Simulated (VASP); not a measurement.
# Germanium: structure and properties in VASP

Aim: relax Germanium with r2SCAN, compute its properties on that cell and hold them against experiment. The steps: full relaxation (r2SCAN), single point with fields (r2SCAN), bands along the symmetry lines (r2SCAN), total and projected DOS (r2SCAN), vibrations at Γ (r2SCAN), independent-particle dielectric function (r2SCAN), bands along the symmetry lines (r2SCAN + SOC), bands along the symmetry lines (HSE06) and band structure (TB-mBJ). Left out of this account: 1 further run (core levels: core levels are not valid at this level). The start is a cell from a database of measured crystal structures.

Calculated with VASP 6.6.1; r2SCAN; plane waves and PAW (Ge_d), in the first sound run; inputs show where later runs differ.

**What experiment says.**

For Ge, diamond (bulk germanium, literature value), “Evidence for spin-to-charge conversion by Rashba coupling in metallic states at the Fe/Ge(111) interface” (2016, pmc:5171917) quotes earlier work: lattice constant a (cubic lattice constant, quoted experimental value) 5.657 Å [quoted experimental value, passing remark in the paper's theory part; no source or …].

“Electronic and optical properties of SixGe1-x-ySny alloys lattice-matched to Ge” (2021, arxiv:2109.02782) reports for Ge, diamond, by photoreflectance (Ge reference, 300 K): band gap (direct gap E0 (Gamma7c-Gamma8v)) 0.807 eV [room temperature; average of 10 fitting runs of the PR spectrum].

“Acceptor defects in polycrystalline Ge layers evaluated using linear regression analysis” (2022, pmc:9440008) quotes from earlier work for Ge, diamond cubic (single-crystal Ge wafer used as reference): Raman mode (Ge-Ge optical phonon peak at zone centre) 300 cm⁻¹ [reference value quoted for a single-crystal Ge substrate; passage does not show it was …].

Most raw output is cut from this account.

### 1. Starting point

Before any relaxation, the start is as follows. Symmetry: Fd-3m, No. 227, cubic system. Conventional cell: a = 5.658 Å, b = 5.658 Å, c = 5.658 Å, α = 90.00°, β = 90.00°, γ = 90.00°. Nearest to Ge lie 4 Ge at 2.45 Å.

### 2. Full relaxation (r2SCAN)

The start need not lie at this functional's minimum. ISIF = 3 frees volume, shape and positions, and EDIFFG sets the threshold on forces and stress at which the search stops. r2SCAN adds the kinetic-energy density, costs more than a GGA and is run with LASPH.

File INCAR:

```
SYSTEM = Ge
PREC = Accurate
ENCUT = 410
EDIFF = 1E-06
NELM = 100
ISMEAR = 0
SIGMA = 0.05
LREAL = .FALSE.
ALGO = Normal
METAGGA = R2SCAN
LASPH = .TRUE.
NBANDS = 20
LORBIT = 11
LWAVE = .FALSE.
LCHARG = .FALSE.
KPAR = 2
IBRION = 2
NSW = 60
ISIF = 3
EDIFFG = -0.01
```

File POSCAR:

```
Ge
1.0
    0.0000000000      2.8289100000      2.8289100000
    2.8289100000      0.0000000000      2.8289100000
    2.8289100000      2.8289100000      0.0000000000
Ge
2
Direct
    0.0000000000      0.0000000000      0.0000000000
    0.2500000000      0.2500000000      0.2500000000
```

File KPOINTS:

```
Automatic mesh
0
Gamma
6 6 6
0 0 0
```

The projector-augmented-wave data sets are Ge_d (PBE family, release 64).

Started as:

```
$ mpirun -np 2 vasp_std
```

Wall time 31 s (2 MPI ranks of Intel Xeon 6975P-C (Granite Rapids), shared host); peak memory 0.29 GiB; 60 s of CPU time.

The gap is read on the k-mesh alone, so it is an upper bound where the band edges lie off the mesh. The PAW data sets were made with PBE, which is usual practice but a small mismatch for other functionals. The run keeps the 48 symmetry operations of its start, so it cannot find a distortion of lower symmetry.

Little changed from the start: no atom moved by 0.005 Å and no cell edge by 0.1 %.

Numbers from this step:

| Property | Result |
| --- | --- |
| electrons | 28 |
| bands | 20 |
| irreducible k-points | 16 |
| symmetry operations | 48 |
| free energy (TOTEN) | -27.70 eV |
| Fermi energy | 4.973 eV |
| pressure | 0.03265 GPa |
| metallic | no |
| valence top at k | 0, 0, 0 |
| conduction bottom at k | 0, 0, 0 |
| least direct gap at k | 0, 0, 0 |
| SCF cycles over all ionic steps | 28 |
| gap on the k-mesh | 0.3780 eV |
| least direct gap on the k-mesh | 0.3780 eV |

It ends with forces that vanish by symmetry and a pressure of 0.03 GPa. The volume lies +0.3 % from that of the database's start.

### 3. Single point with fields (r2SCAN)

The relaxed cell gets a fresh self-consistent run, on a basis set for its own volume, to fix the density and to check the remaining stress.

Edit INCAR of step 2 so:

```diff
@@ -14,7 +14,5 @@
 LWAVE = .FALSE.
-LCHARG = .FALSE.
-KPAR = 2
-IBRION = 2
-NSW = 60
-ISIF = 3
-EDIFFG = -0.01
+LCHARG = .TRUE.
+ISIF = 2
+LELF = .TRUE.
+LVHAR = .TRUE.
```

File POSCAR:

```
Ge
1.0
    0.0000000000      2.8315135721      2.8315135721
    2.8315135721      0.0000000000      2.8315135721
    2.8315135721      2.8315135721      0.0000000000
Ge
2
Direct
    0.0000000000      0.0000000000      0.0000000000
    0.2500000000      0.2500000000      0.2500000000
```

KPOINTS is that of step 2.

Started as:

```
$ mpirun -np 2 vasp_std
```

Run time: 14 s. Hardware: 2 MPI ranks; peak memory 0.25 GiB; 28 s of CPU time.

Numbers from this step:

| Property | Result |
| --- | --- |
| SCF cycles | 14 |
| pressure | 0.03491 GPa |

Valence electrons inside each PAW sphere by angular momentum. Sphere charges, by row:

```
atom  s (e)  p (e)  d (e)  tot (e)
 Ge1  1.098  1.296  10.02    12.42
 Ge2  1.098  1.296  10.02    12.42
```

Valence density in the ac plane of a cell with a along [110], b along [-110] and c along [001] of the cube at fractional y = 0.000, with atoms of Ge within 0.2 Å of it. It is the smooth field of the valence electrons, not physical close to the nuclei.

Values in e/Å³, 8 rows by 16 columns, each cell a mean:
```
 0  0  0  1  1  0  0  0  0  0  0  1  1  0  0  0
 0  0  1  8 11  2  0  0  0  0  1  8 11  2  0  0
 1  0  1  6  8  2  0  1  1  0  1  6  8  2  0  1
11  2  0  0  0  0  1  8 11  2  0  0  0  0  1  8
 8  2  0  0  0  0  1  6  8  2  0  0  0  0  1  6
 0  0  0  0  0  0  0  0  0  0  0  0  0  0  0  0
 0  0  0  0  0  0  0  0  0  0  0  0  0  0  0  0
 0  0  0  0  0  0  0  0  0  0  0  0  0  0  0  0
```
Columns run along a (8.0 Å), rows up along c (5.7 Å), edges of the conventional cell, whose origin can differ from the input's. Atoms in or near the plane, at fractional coordinates: Ge at (0.00, 0.50), Ge at (0.50, 0.50), Ge at (0.25, 0.75), Ge at (0.75, 0.75).

Electrostatic potential energy in the ac plane of a cell with a along [110], b along [-110] and c along [001] of the cube at fractional y = 0.000, with atoms of Ge within 0.2 Å of it. With pseudopotentials it is smooth inside the atoms' cores, unlike the true potential.

Ten even steps from '0' (-56 eV) to '9' (3 eV), each cell a mean:
```
9999988999999999889999
9998645799999986457999
9996201489999962014899
9985100379999851003799
8886201488888862014888
3588645786435886457864
0268888973002688889730
0159999973001599999730
1379999984113799999841
5789999998657899999986
9999999999999999999999
9999999999999999999999
9999999999999999999999
9999999999999999999999
9999999999999999999999
```
Columns run along a (8.0 Å; values clipped at the 3rd and 97th percentile), rows up along c (5.7 Å), edges of the conventional cell, whose origin can differ from the input's. Atoms in or near the plane, at fractional coordinates: Ge at (0.00, 0.50), Ge at (0.50, 0.50), Ge at (0.25, 0.75), Ge at (0.75, 0.75).

ELF in the ac plane of a cell with a along [110], b along [-110] and c along [001] of the cube at fractional y = 0.000, with atoms of Ge within 0.2 Å of it. It is the smooth field of the valence electrons, not physical close to the nuclei.

Ten even steps from '0' (0.01) to '9' (0.74), each cell a mean:
```
0014565421000145654210
0135555542001355555420
2355423554223554235542
5676322477556763224775
6898423699668984236996
5799756898557997568985
2479867986224798679862
2367645764223676457642
3455312455334553124553
5553100245555531002455
6531000024565310000245
3210000002332100000023
0000000000000000000000
0000011000000000110000
0001343210000013432100
```
Columns run along a (8.0 Å), rows up along c (5.7 Å), edges of the conventional cell, whose origin can differ from the input's. Atoms in or near the plane, at fractional coordinates: Ge at (0.00, 0.50), Ge at (0.50, 0.50), Ge at (0.25, 0.75), Ge at (0.75, 0.75).

In this run the pressure is 0.03 GPa, small enough to go on.

### 4. Bands along the symmetry lines (r2SCAN)

The mesh alone shows little of the dispersion and can miss band extrema, so KPOINTS_OPT adds a path through the symmetry points after the self-consistent cycle.

File INCAR:

```
SYSTEM = Ge
PREC = Accurate
ENCUT = 410
EDIFF = 1E-06
NELM = 100
ISMEAR = 0
SIGMA = 0.05
LREAL = .FALSE.
ALGO = Normal
METAGGA = R2SCAN
LASPH = .TRUE.
NBANDS = 26
LORBIT = 11
LWAVE = .FALSE.
LCHARG = .FALSE.
KPAR = 2
```

POSCAR is that of step 3.

KPOINTS is that of step 3.

File KPOINTS_OPT:

```
Line mode
16
Line-mode
Reciprocal
  0.00000000   0.00000000   0.00000000 GAMMA
  0.50000000   0.00000000   0.50000000 X

  0.50000000   0.00000000   0.50000000 X
  0.50000000   0.25000000   0.75000000 W

  0.50000000   0.25000000   0.75000000 W
  0.37500000   0.37500000   0.75000000 K

  0.37500000   0.37500000   0.75000000 K
  0.00000000   0.00000000   0.00000000 GAMMA

  0.00000000   0.00000000   0.00000000 GAMMA
  0.50000000   0.50000000   0.50000000 L

  0.50000000   0.50000000   0.50000000 L
  0.62500000   0.25000000   0.62500000 U

  0.62500000   0.25000000   0.62500000 U
  0.50000000   0.25000000   0.75000000 W

  0.50000000   0.25000000   0.75000000 W
  0.50000000   0.50000000   0.50000000 L

  0.50000000   0.50000000   0.50000000 L
  0.37500000   0.37500000   0.75000000 K

  0.62500000   0.25000000   0.62500000 U
  0.50000000   0.00000000   0.50000000 X
```

Started as:

```
$ mpirun -np 2 vasp_std
```

It took 78 s on 2 MPI ranks; peak memory 0.31 GiB.

Spin-orbit coupling is off here; it would split degenerate levels, and it lifts a valence top of Ge p states by about 0.1 eV.

Numbers from this step:

```
bands                             : 26
Fermi energy                      : 4.972 eV
pressure                          : 0.04378 GPa
least gap on mesh and path        : 0.3780 eV
least direct gap on mesh and path : 0.3780 eV
```

The electronic bands at the labelled points (eV, zero at the valence-band top; v1 is the highest filled band, c1 the lowest empty one):

```csv
point,v3,v2,v1,c1,c2,c3,c4
Γ,0.00,0.00,0.00,0.38,2.71,2.71,2.71
0.47 of the way,-4.49,-1.99,-1.99,1.31,3.15,5.86,5.86
X,-9.21,-3.22,-3.22,0.97,0.97,10.08,10.08
0.47 of the way,-9.16,-3.63,-3.63,2.05,2.05,8.29,8.29
W,-9.10,-4.04,-4.04,4.67,4.67,5.06,5.06
0.53 of the way,-8.68,-4.38,-3.28,2.38,4.51,6.53,6.68
K,-8.58,-4.48,-2.76,1.39,4.41,7.69,7.81
0.47 of the way,-5.64,-3.23,-1.05,2.29,4.24,4.59,5.53
Γ,0.00,0.00,0.00,0.38,2.71,2.71,2.71
0.47 of the way,-4.52,-0.86,-0.86,0.98,3.79,3.79,5.75
L,-7.85,-1.48,-1.48,0.43,3.99,3.99,7.65
0.47 of the way,-7.85,-3.46,-1.99,1.88,4.24,5.20,7.63
U,-8.58,-4.48,-2.76,1.39,4.41,7.69,7.81
0.47 of the way,-8.68,-4.38,-3.28,2.38,4.51,6.53,6.68
W,-9.10,-4.04,-4.04,4.67,4.67,5.06,5.06
0.53 of the way,-7.88,-3.70,-2.30,2.53,3.68,5.91,7.57
L,-7.85,-1.48,-1.48,0.43,3.99,3.99,7.65
0.47 of the way,-7.85,-3.46,-1.99,1.88,4.24,5.20,7.63
K,-8.58,-4.48,-2.76,1.39,4.41,7.69,7.81
jump to U,-8.58,-4.48,-2.76,1.39,4.41,7.69,7.81
0.47 of the way,-9.03,-3.85,-3.08,1.10,2.21,9.03,9.19
X,-9.21,-3.22,-3.22,0.97,0.97,10.08,10.08
```

The path finds the gap of the mesh within 0.02 eV, so the mesh comes close to both band edges.

### 5. Total and projected DOS (r2SCAN)

A density of states needs more k-points than a total energy; ISMEAR = -5 takes tetrahedra, and LORBIT projects the states on the PAW spheres. The mesh is finer than in the run before.

Edit INCAR of step 4 so:

```diff
@@ -5,3 +5,3 @@
 NELM = 100
-ISMEAR = 0
+ISMEAR = -5
 SIGMA = 0.05
@@ -16 +16,2 @@
 KPAR = 2
+NEDOS = 2001
```

POSCAR is that of step 4.

File KPOINTS:

```
Automatic mesh
0
Gamma
9 9 9
0 0 0
```

Started as:

```
$ mpirun -np 2 vasp_std
```

Run time: 32 s. Hardware: 2 MPI ranks; peak memory 0.31 GiB; 62 s of CPU time.

This step gave:

```yaml
irreducible_k_points: 35
free_energy_toten: -27.73 eV
fermi_energy: 4.796 eV
pressure: 0.1277 GPa
gap_on_the_k_mesh: 0.3765 eV
least_direct_gap_on_the_k_mesh: 0.3765 eV
```

The density of states has structure finer than the step of the table below, so its rows give means over 0.5 eV, whole bins alone (the curve runs from -12.0 to 8.32 eV). Peaks (eV: height): total -4.23: 1.55, 2.04: 1.91, 3.85: 1.80, 6.86: 1.58; Ge p -4.23: 0.684, -3.12: 0.759, 3.85: 0.565, 6.86: 0.583; Ge s -10.85: 0.559, -7.76: 0.614, 1.96: 0.336; Ge d 3.85: 0.217, 5.22: 0.195, 6.86: 0.193, 8.06: 0.188.

States under -12.0 eV and over 8.3 eV are left out. The density of states by energy, zero at the valence-band top; means over each step; values in states/eV/cell:

```
energy (eV)   total     Ge p     Ge s     Ge d
      -11.5   0.613   0.0270    0.368  0.00435
      -11.0   0.882   0.0456    0.531  0.00843
      -10.5   0.752   0.0485    0.449  0.00841
      -10.0   0.592   0.0463    0.348  0.00780
       -9.5   0.234   0.0205    0.136  0.00324
       -9.0  0.0518  0.00645   0.0285   8.1e-4
       -8.5   0.478   0.0633    0.258  0.00802
       -8.0   0.799    0.131    0.396   0.0127
       -7.5   0.836    0.160    0.379   0.0128
       -7.0   0.481   0.0953    0.219  0.00903
       -6.5   0.348   0.0731    0.156  0.00723
       -6.0   0.262   0.0579    0.115  0.00610
       -5.5   0.208   0.0483   0.0904  0.00534
       -5.0   0.151   0.0372   0.0640  0.00441
       -4.5   0.533    0.221   0.0532  0.00880
       -4.0    1.14    0.506   0.0669   0.0192
       -3.5    1.17    0.554   0.0546   0.0226
       -3.0    1.44    0.729   0.0469   0.0308
       -2.5    1.35    0.706   0.0383   0.0361
       -2.0    1.22    0.675   0.0219   0.0396
       -1.5   0.934    0.533   0.0112   0.0363
       -1.0   0.428    0.247  0.00535   0.0213
       -0.5   0.177    0.104  0.00160   0.0107
        0.0  0.0133  0.00803        0   9.1e-4
        0.5  0.0113  0.00215  0.00402   6.0e-4
        1.0   0.253   0.0497   0.0557   0.0210
        1.5   0.882    0.198    0.172   0.0742
        2.0    1.75    0.438    0.311    0.149
        2.5    1.20    0.311    0.193    0.107
        3.0   0.872    0.268    0.120   0.0760
        3.5   0.978    0.321   0.0825    0.101
        4.0    1.60    0.515   0.0975    0.190
        4.5    1.23    0.412   0.0653    0.151
        5.0    1.10    0.370   0.0407    0.146
        5.5    1.32    0.447   0.0498    0.179
        6.0   0.919    0.327   0.0342    0.123
        6.5   0.917    0.335   0.0374    0.118
        7.0    1.39    0.520   0.0603    0.169
        7.5   0.856    0.307   0.0321    0.101
        8.0   0.864    0.214   0.0356    0.144
```

The gap on this mesh is 0.38 eV. In the top eV of the valence band the largest shares in the PAW spheres are Ge p 58 % and Ge d 6 %; in the lowest eV of the conduction band, Ge s 22 %, Ge p 20 % and Ge d 8 %. The rest lies in smaller channels or between the spheres.

### 6. Vibrations at Γ (r2SCAN)

Zone-centre modes test whether the atoms sit at a minimum within this cell. IBRION = 6 takes the force constants from differences of forces between displaced cells, so the forces must be tight.

File INCAR:

```
SYSTEM = Ge
PREC = Accurate
ENCUT = 410
EDIFF = 1E-08
NELM = 100
ISMEAR = 0
SIGMA = 0.05
LREAL = .FALSE.
ALGO = Normal
METAGGA = R2SCAN
LASPH = .TRUE.
NBANDS = 20
LORBIT = 11
LWAVE = .FALSE.
LCHARG = .FALSE.
KPAR = 2
IBRION = 6
NFREE = 2
POTIM = 0.015
ISIF = 2
NSW = 1
```

POSCAR is that of step 5.

File KPOINTS:

```
Automatic mesh
0
Gamma
6 6 6
0 0 0
```

Started as:

```
$ mpirun -np 2 vasp_std
```

The job ended after 61 s (2 MPI ranks; peak memory 0.36 GiB; 2 min of CPU time).

The last energy, forces, stress and levels in OUTCAR belong to the last displaced cell, not to the cell of POSCAR.

This step gave:

```
bands                     : 20
irreducible k-points      : 16
pressure of the cell      : 0.02953 GPa
largest force of the cell : 0 eV/Å
```

Transverse limit, no LO-TO splitting. Modes at Γ:

```csv
mode,frequency (cm⁻¹),symmetry
1,0.0,acoustic
2,0.0,acoustic
3,0.0,acoustic
4,298.9,T2g
5,298.9,T2g
6,298.9,T2g
```

Displacements in mode 6 (298.9 cm⁻¹), the largest set to 1:
```
Ge1  0.00 -1.00  0.00
Ge2  0.00  1.00  0.00
```

The three acoustic modes come out at zero, and all others are real. By the characters of their eigenvectors the optical modes sort into (cm⁻¹) Raman active: T2g 299. With a centre of inversion no mode is active in both.

### 7. Independent-particle dielectric function (r2SCAN)

LOPTICS sums transitions from filled to empty bands. The mesh is finer than in the run before. NBANDS is raised for it.

File INCAR:

```
SYSTEM = Ge
PREC = Accurate
ENCUT = 410
EDIFF = 1E-06
NELM = 100
ISMEAR = 0
SIGMA = 0.05
LREAL = .FALSE.
ALGO = Normal
METAGGA = R2SCAN
LASPH = .TRUE.
NBANDS = 30
LORBIT = 11
LWAVE = .FALSE.
LCHARG = .FALSE.
KPAR = 2
LOPTICS = .TRUE.
NEDOS = 1500
CSHIFT = 0.1
```

POSCAR is that of step 6.

File KPOINTS:

```
Automatic mesh
0
Gamma
9 9 9
0 0 0
```

Started as:

```
$ mpirun -np 2 vasp_std
```

Wall time 39 s (2 MPI ranks); peak memory 0.38 GiB; 77 s of CPU time.

With so small a gap the low-energy part of the spectrum hangs on the few k-points near the gap and is not converged. These are independent-particle spectra without excitons or local fields, and fine structure depends on the mesh and on CSHIFT.

This step gave:

```
SCF cycles           : 15
bands                : 30
irreducible k-points : 35
Fermi energy         : 4.964 eV
pressure             : 0.1237 GPa
```

The imaginary dielectric function, xx has structure finer than the step of the table below, so its rows give means over 1 eV, whole bins alone (the curve runs from 0 to 25.0 eV). Peaks (eV: height): 0.3: 51.8, 1.8: 36.3, 3.5: 24.7, 4.1: 34.1, 5.4: 20.7.

The imaginary dielectric function, xx by photon energy; means over each step:

photon energy (eV), imaginary dielectric function, xx and a bar:
```
        1        6.3 ########
        2       19.0 #########################
        3       16.5 ######################
        4       22.4 ##############################
        5       12.6 #################
        6        7.9 ###########
        7        3.1 ####
        8        2.5 ###
        9        2.0 ###
       10        0.9 #
       11        1.2 #
       12        0.6 #
       13        0.6 #
       14        0.3 
       15        0.3 
       16        0.3 
       17        0.2 
       18        0.1 
       19        0.1 
       20        0.1 
       21        0.1 
       22        0.1 
       23        0.1 
       24        0.1
```

Real dielectric function, xx against photon energy:

photon energy (eV), real dielectric function, xx and a bar from the least value:
```
        0       50.8 ##############################
        1       18.0 ##############
        2       -0.2 #####
        3       10.3 ##########
        4        7.6 #########
        5       -1.2 ####
        6      -10.0 
        7       -5.0 ##
        8       -2.6 ####
        9       -2.3 ####
       10       -2.1 ####
       11       -1.4 ####
       12       -1.4 ####
       13       -0.8 #####
       14       -0.6 #####
       15       -0.3 #####
       16       -0.2 #####
       17       -0.1 #####
       18        0.1 #####
       19        0.2 #####
       20        0.3 #####
       21        0.4 #####
       22        0.4 #####
       23        0.5 #####
       24        0.5 #####
```

The mean of ε2 over directions passes 5 % of its top at 0.09 eV, against a least direct gap of 0.38 eV on this mesh; what lies under the gap is the tail of the broadening by CSHIFT.

[end of part 1 of 2]

[Lines on the potential files, build, host, timing and source positions are cut from VASP's logs without a mark.]

[Logs are printed without paths, hosts, clocks, repeated set-up lines and the standing remarks that a program may print on its own settings, such as how far it seeks lower states.]

[Hosts, paths, dates, database ids (printed as entryN), source tags and the programs' standing remarks are cut or masked in the printed files.]

[A measured line is paired with the nearest computed mode of its activity, which favours agreement.]

[In band tables of VASP the shares of atoms and orbitals are scaled to a sum of 1 inside the atoms' spheres.]
